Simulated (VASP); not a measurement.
# In3Ga (I4/mmm) in VASP: single point with PBEsol+D4

Aim: the single point of In3Ga with PBEsol+D4.

All numbers are computed with VASP 6.6.1; they aren't measurements. Logs are shortened: lines on timing, memory, paths and dates and some standing lists are left out, and cuts for length are marked.

## Step 1: The cell of the first run

Symmetry: I4/mmm, No. 139, tetragonal system. Conventional cell: a = 4.651 Å, b = 4.651 Å, c = 9.001 Å, α = 90.00°, β = 90.00°, γ = 90.00°. In (site symmetry -4m2) has 8 In at 3.24 to 3.29 Å and 4 Ga at 3.24 Å within 4.3 Å. In (site symmetry 4/mmm) has 8 In at 3.24 Å and 4 Ga at 3.29 Å within 4.3 Å. Within 4.3 Å of Ga (site symmetry 4/mmm) lie 12 In at 3.24 to 3.29 Å.

## Step 2: Single point, PBEsol+D4

INCAR

```
SYSTEM = In3Ga
PREC = Accurate
ENCUT = 500
EDIFF = 1E-6
ISMEAR = -1
SIGMA = 0.1
LREAL = .FALSE.
LASPH = .TRUE.
NELM = 120
ALGO = Normal
ISIF = 2
LWAVE = .FALSE.
LCHARG = .FALSE.
GGA = PS
IVDW = 13
NBANDS = 34
GGA_COMPAT = .FALSE.
```

KPOINTS

```
regular mesh
0
G
  7 7 7
  0 0 0
```

POSCAR

```
In3Ga
1.0
   -2.3256960000      2.3256960000      4.5006020000
    2.3256960000     -2.3256960000      4.5006020000
    2.3256960000      2.3256960000     -4.5006020000
In Ga
3 1
Direct
    0.7500000000      0.2500000000      0.5000000000
    0.2500000000      0.7500000000      0.5000000000
    0.5000000000      0.5000000000      0.0000000000
    0.0000000000      0.0000000000      0.0000000000
```

Potentials or basis: VASP PAW PBE potentials, release 64 (In_d, Ga_d).

Launch:

```bash
$ cat potpaw_PBE.64/In_d/POTCAR potpaw_PBE.64/Ga_d/POTCAR > POTCAR
$ mpirun -np 1 vasp_std > vasp.out
```

OUTCAR:

```text
SYSTEM = In3Ga
   PREC = Accurate
   ENCUT = 500
   EDIFF = 1E-6
   ISMEAR = -1
   LREAL = .FALSE.
   LASPH = .TRUE.
   NELM = 120
   ISIF = 2
   GGA = PS
   IVDW = 13

 ion  position               nearest neighbor table
   1  0.750  0.250  0.500-   3 3.24   4 3.24   3 3.24   4 3.24   3 3.24   4 3.24   3 3.24   4 3.24
                             2 3.29   2 3.29   2 3.29   2 3.29
   2  0.250  0.750  0.500-   4 3.24   3 3.24   4 3.24   3 3.24   3 3.24   4 3.24   3 3.24   4 3.24
                             1 3.29   1 3.29   1 3.29   1 3.29
   3  0.500  0.500  0.000-   2 3.24   1 3.24   2 3.24   1 3.24   1 3.24   2 3.24   1 3.24   2 3.24
                             4 3.29   4 3.29   4 3.29   4 3.29
   4  0.000  0.000  0.000-   1 3.24   2 3.24   1 3.24   2 3.24   1 3.24   2 3.24   1 3.24   2 3.24
                             3 3.29   3 3.29   3 3.29   3 3.29

  LATTYP: Found a body centered tetragonal cell.
 ALAT       =     4.6513920000
 C/A-ratio  =     1.9351634951

  Lattice vectors:

 A1 = (  -2.3256960000,   2.3256960000,   4.5006020000)
 A2 = (   2.3256960000,  -2.3256960000,   4.5006020000)
 A3 = (   2.3256960000,   2.3256960000,  -4.5006020000)

Analysis of symmetry for initial positions (statically):
=====================================================================
 Subroutine PRICEL returns:
 Original cell was already a primitive cell.

 Routine SETGRP: Setting up the symmetry group for a
 body centered tetragonal supercell.

 Subroutine GETGRP returns: Found 16 space group operations
 (whereof 16 operations were pure point group operations)
 out of a pool of 16 trial point group operations.

The static configuration has the point symmetry D_4h.

Analysis of symmetry for dynamics (positions and initial velocities):
=====================================================================
 Subroutine PRICEL returns:
 Original cell was already a primitive cell.

 Routine SETGRP: Setting up the symmetry group for a
 body centered tetragonal supercell.

 Subroutine GETGRP returns: Found 16 space group operations
 (whereof 16 operations were pure point group operations)
 out of a pool of 16 trial point group operations.

The dynamic configuration has the point symmetry D_4h.

 Subroutine INISYM returns: Found 16 space group operations
 (whereof 16 operations are pure point group operations),
 and found     1 'primitive' translations

----------------------------------------------------------------------------------------

                                     Primitive cell

  volume of cell :      97.3725

  direct lattice vectors                    reciprocal lattice vectors
    -2.325696000  2.325696000  4.500602000     0.000000000  0.214989405  0.111096249
     2.325696000 -2.325696000  4.500602000     0.214989405  0.000000000  0.111096249
     2.325696000  2.325696000 -4.500602000     0.214989405  0.214989405  0.000000000

  length of vectors
     5.574328850  5.574328850  5.574328850     0.241997564  0.241997564  0.304040933

  position of ions in fractional coordinates (direct lattice)
     0.750000000  0.250000000  0.500000000
     0.250000000  0.750000000  0.500000000
     0.500000000  0.500000000  0.000000000
     0.000000000  0.000000000  0.000000000

  ion indices of the primitive-cell ions
   primitive index   ion index
                 1           1
                 2           2
                 3           3
                 4           4

----------------------------------------------------------------------------------------

 KPOINTS: regular mesh

Automatic generation of k-mesh.
 Grid dimensions read from file:
 generate k-points for:    7    7    7

 Generating k-lattice:

  Cartesian coordinates                     Fractional coordinates (reciprocal lattice)
     0.000000000  0.030712772  0.015870893     0.142857143 -0.000000000  0.000000000
     0.030712772  0.000000000  0.015870893    -0.000000000  0.142857143  0.000000000
     0.030712772  0.030712772  0.000000000     0.000000000  0.000000000  0.142857143

  Length of vectors
     0.034571081  0.034571081  0.043434419

  Shift w.r.t. Gamma in fractional coordinates (k-lattice)
     0.000000000  0.000000000  0.000000000

 Subroutine IBZKPT returns following result:
 ===========================================

 Found     40 irreducible k-points:

 Following reciprocal coordinates:
            Coordinates               Weight
  0.000000  0.000000  0.000000      1.000000
  0.142857  0.000000  0.000000      8.000000
  0.285714 -0.000000  0.000000      8.000000
  0.428571 -0.000000  0.000000      8.000000
  0.142857  0.142857  0.000000      8.000000
  0.285714  0.142857  0.000000     16.000000
[... 16 lines left out ...]
 -0.142857  0.285714  0.142857      8.000000
 -0.428571  0.428571  0.142857      8.000000
 [... further k-points ...]
   k-points           NKPTS =     40   k-points in BZ     NKDIM =     40   number of bands    NBANDS=     34
   number of dos      NEDOS =    301   number of ions     NIONS =      4
   total plane-waves  NPLWV =  74088
   dimension x,y,z NGX =    42 NGY =   42 NGZ =   42
   dimension x,y,z NGXF=    84 NGYF=   84 NGZF=   84
   ions per type =               3   1
   NGX,Y,Z   is equivalent  to a cutoff of  12.53, 12.53, 12.53 a.u.
   NGXF,Y,Z  is equivalent  to a cutoff of  25.05, 25.05, 25.05 a.u.
 SYSTEM =  In3Ga
   PREC   = accura    normal or accurate (medium, high low for compatibility)
   ISTART =      0    job   : 0-new  1-cont  2-samecut
   ICHARG =      2    charge: 1-file 2-atom 10-const
   ISPIN  =      1    spin polarized calculation?
   LNONCOLLINEAR =      F non collinear calculations
   LSORBIT =      F    spin-orbit coupling
   LASPH  =      T    aspherical Exc in radial PAW
   ENCUT  =  500.0 eV  36.75 Ry    6.06 a.u.  10.16 10.16 10.16*2*pi/ulx,y,z
   NELM   =    120;   NELMIN=  2; NELMDL= -5     # of ELM steps
   EDIFF  = 0.1E-05   stopping-criterion for ELM
   LREAL  =      F    real-space projection
   EDIFFG = 0.1E-04   stopping-criterion for IOM
   NSW    =      0    number of steps for IOM
   IBRION =     -1    ionic relax: 0-MD 1-quasi-New 2-CG
   NFREE  =      0    steps in history (QN), initial steepest desc. (CG)
   ISIF   =      2    stress and relaxation
   ISYM   =      2    0-nonsym 1-usesym 2-fastsym
   POTIM  = 0.5000    time-step for ionic-motion
   TEBEG  =    0.0;   TEEND  =   0.0 temperature during run
   PSTRESS=    0.0 pullay stress
   NELECT =      52.0000    total number of electrons
   NUPDOWN=      -1.0000    fix difference up-down
   EMIN   =  10.00;   EMAX   =-10.00  energy-range for DOS
   EFERMI =   0.00;   METHOD = LEGACY
   ISMEAR =    -1;   SIGMA  =   0.10  broadening in eV -4-tet -1-fermi 0-gaus
   EFERMI_NEDOS =   21; number of points for ismear=-14 and -15
   IALGO  =     38    algorithm
   IMIX   =      4    mixing-type and parameters
     AMIX     =   0.40;   BMIX     =  1.00
     AMIX_MAG =   1.60;   BMIX_MAG =  1.00
  volume/ion in A,a.u.               =      24.34       164.28
  Fermi-wavevector in a.u.,A,eV,Ry     =   1.328201  2.509936 24.002279  1.764118
  Thomas-Fermi vector in A             =   2.457456
   LORBIT       =      0    0 simple, 1 ext, 2 COOP (PROOUT), +10 PAW based schemes
   GGA     = PS    functional components
   LHFCALC =     F    Hartree Fock is set to
   AEXX    =    0.0000 exact exchange contribution
   IVDW    =    13    specifies the selected vdW correction
   LEPSILON=     F    determine dielectric tensor
   LRPA    =     F    only Hartree local field effects (RPA)
 non-spin polarized calculation
  energy-cutoff  :      500.00
  volume of cell :       97.37
 maximum number of plane-waves:      2491
 NGX is ok and might be reduce to    42
   NGX = 21   NGY = 21   NGZ = 21

 number of electron      51.9999996 magnetization

 Free energy of the ion-electron system (eV)
  ---------------------------------------------------
  ext. energy  EPLUGINS =         0.00000000
  ---------------------------------------------------
  free energy    TOTEN  =       -12.17518782 eV

  energy without entropy =      -12.10472122  energy(sigma->0) =      -12.13995452

 E-fermi :   6.9015     XC(G=0): -10.5562

 val. band max:        6.8837365813   @ k =   0.4286  -0.0000   0.0000
 cond. band min:       6.9023844191   @ k =   0.4286   0.2857   0.0000
 fundamental gap:      0.0186478378
 Fermi energy:         6.9015157669

 k-point     1 :       0.0000    0.0000    0.0000
  band No.  band energies     occupation
      1      -7.8803      2.00000
      2      -7.8240      2.00000
      3      -7.7926      2.00000
      4      -7.7861      2.00000
      5      -7.7861      2.00000
      6      -7.6893      2.00000
[... 26 lines left out ...]
     33      10.8556      0.00000
     34      14.2159      0.00000

 k-point     2 :       0.1429    0.0000    0.0000
  band No.  band energies     occupation
      1      -7.8612      2.00000
      2      -7.8123      2.00000
      3      -7.7962      2.00000
      4      -7.7907      2.00000
      5      -7.7872      2.00000
      6      -7.6776      2.00000
[... 26 lines left out ...]
     33      10.2479      0.00000
     34      15.3459      0.00000

 k-point     3 :       0.2857   -0.0000    0.0000
  band No.  band energies     occupation
      1      -7.8173      2.00000
      2      -7.8085      2.00000
      3      -7.8003      2.00000
      4      -7.7845      2.00000
      5      -7.7835      2.00000
      6      -7.6653      2.00000
[... 26 lines left out ...]
     33      12.5752      0.00000
     34      13.9267      0.00000

 k-point     4 :       0.4286   -0.0000    0.0000
  band No.  band energies     occupation
      1      -7.8087      2.00000
      2      -7.8005      2.00000
      3      -7.7811      2.00000
      4      -7.7788      2.00000
      5      -7.7657      2.00000
      6      -7.6877      2.00000
[... 26 lines left out ...]
     33      12.2521      0.00000
     34      12.8041      0.00000

 k-point     5 :       0.1429    0.1429    0.0000
  band No.  band energies     occupation
      1      -7.8452      2.00000
      2      -7.8082      2.00000
      3      -7.8041      2.00000
      4      -7.7945      2.00000
      5      -7.7875      2.00000
      6      -7.6799      2.00000
[... 621 lines left out ...]
 k-point    22 :      -0.2857    0.2857    0.1429
  band No.  band energies     occupation
      1      -7.8031      2.00000
      2      -7.7954      2.00000
      3      -7.7869      2.00000
      4      -7.7848      2.00000
      5      -7.7685      2.00000
      6      -7.6485      2.00000
[... 26 lines left out ...]
     33      13.0011      0.00000
     34      14.2185      0.00000

 k-point    23 :      -0.1429    0.2857    0.1429
  band No.  band energies     occupation
      1      -7.8081      2.00000
      2      -7.7944      2.00000
      3      -7.7844      2.00000
      4      -7.7823      2.00000
      5      -7.7701      2.00000
      6      -7.6557      2.00000
[... 26 lines left out ...]
     33      13.7887      0.00000
     34      13.8298      0.00000

 k-point    24 :      -0.4286    0.4286    0.1429
  band No.  band energies     occupation
      1      -7.8026      2.00000
      2      -7.7957      2.00000
      3      -7.7928      2.00000
      4      -7.7836      2.00000
      5      -7.7731      2.00000
      6      -7.6645      2.00000
[... 26 lines left out ...]
     33      13.3634      0.00000
     34      13.8036      0.00000

 [... further k-points ...]

------------------------ aborting loop because EDIFF is reached ----------------------------------------

  DFT-D4 for vdW energy calculation

  Edisp (eV):   -0.89083

  FORCE on cell =-STRESS in cart. coord.  units (eV):
  Direction    XX          YY          ZZ          XY          YZ          ZX
  --------------------------------------------------------------------------------------
  -------------------------------------------------------------------------------------
  Total      -1.93558    -1.93558    -1.21917     0.00000     0.00000     0.00000
  in kB     -31.84826   -31.84826   -20.06035     0.00000     0.00000     0.00000
  external pressure =      -27.92 kB  Pullay stress =        0.00 kB

 VOLUME and BASIS-vectors are now :
 -----------------------------------------------------------------------------
  energy-cutoff  :      500.00
  volume of cell :       97.37
      direct lattice vectors                 reciprocal lattice vectors
    -2.325696000  2.325696000  4.500602000     0.000000000  0.214989405  0.111096249
     2.325696000 -2.325696000  4.500602000     0.214989405  0.000000000  0.111096249
     2.325696000  2.325696000 -4.500602000     0.214989405  0.214989405  0.000000000

 POSITION                                       TOTAL-FORCE (eV/Angst)
 -----------------------------------------------------------------------------------
      0.00000      2.32570      2.25030        -0.000000     -0.000000     -0.000000
      2.32570      0.00000      2.25030         0.000000      0.000000      0.000000
      0.00000      0.00000      4.50060         0.000000      0.000000      0.000000
      0.00000      0.00000      0.00000         0.000000      0.000000      0.000000
 -----------------------------------------------------------------------------------
    total drift:                               -0.000000     -0.000000      0.000000

  FREE ENERGIE OF THE ION-ELECTRON SYSTEM (eV)
  ---------------------------------------------------
  free  energy   TOTEN  =       -13.0660203699 eV

  energy  without entropy=      -12.9955537690  energy(sigma->0) =      -13.03078707
```

Run time: 4.5 min. Hardware: 1 thread of AMD EPYC 7R13, shared host; peak memory 0.27 GiB.

Results:

| Quantity | Value |
| --- | --- |
| Free energy | -13.0660 eV |
| Pressure | -2.8 GPa |
| Band gap on the k mesh | zero (bands 26 and 27 overlap by 3.07 eV) |
| Dispersion energy per atom | -0.223 eV |

Caveat: the PAW data sets were made with another functional, which shifts forces and pressure a little; spin-orbit coupling is left out, which moves the levels of the heavy elements.
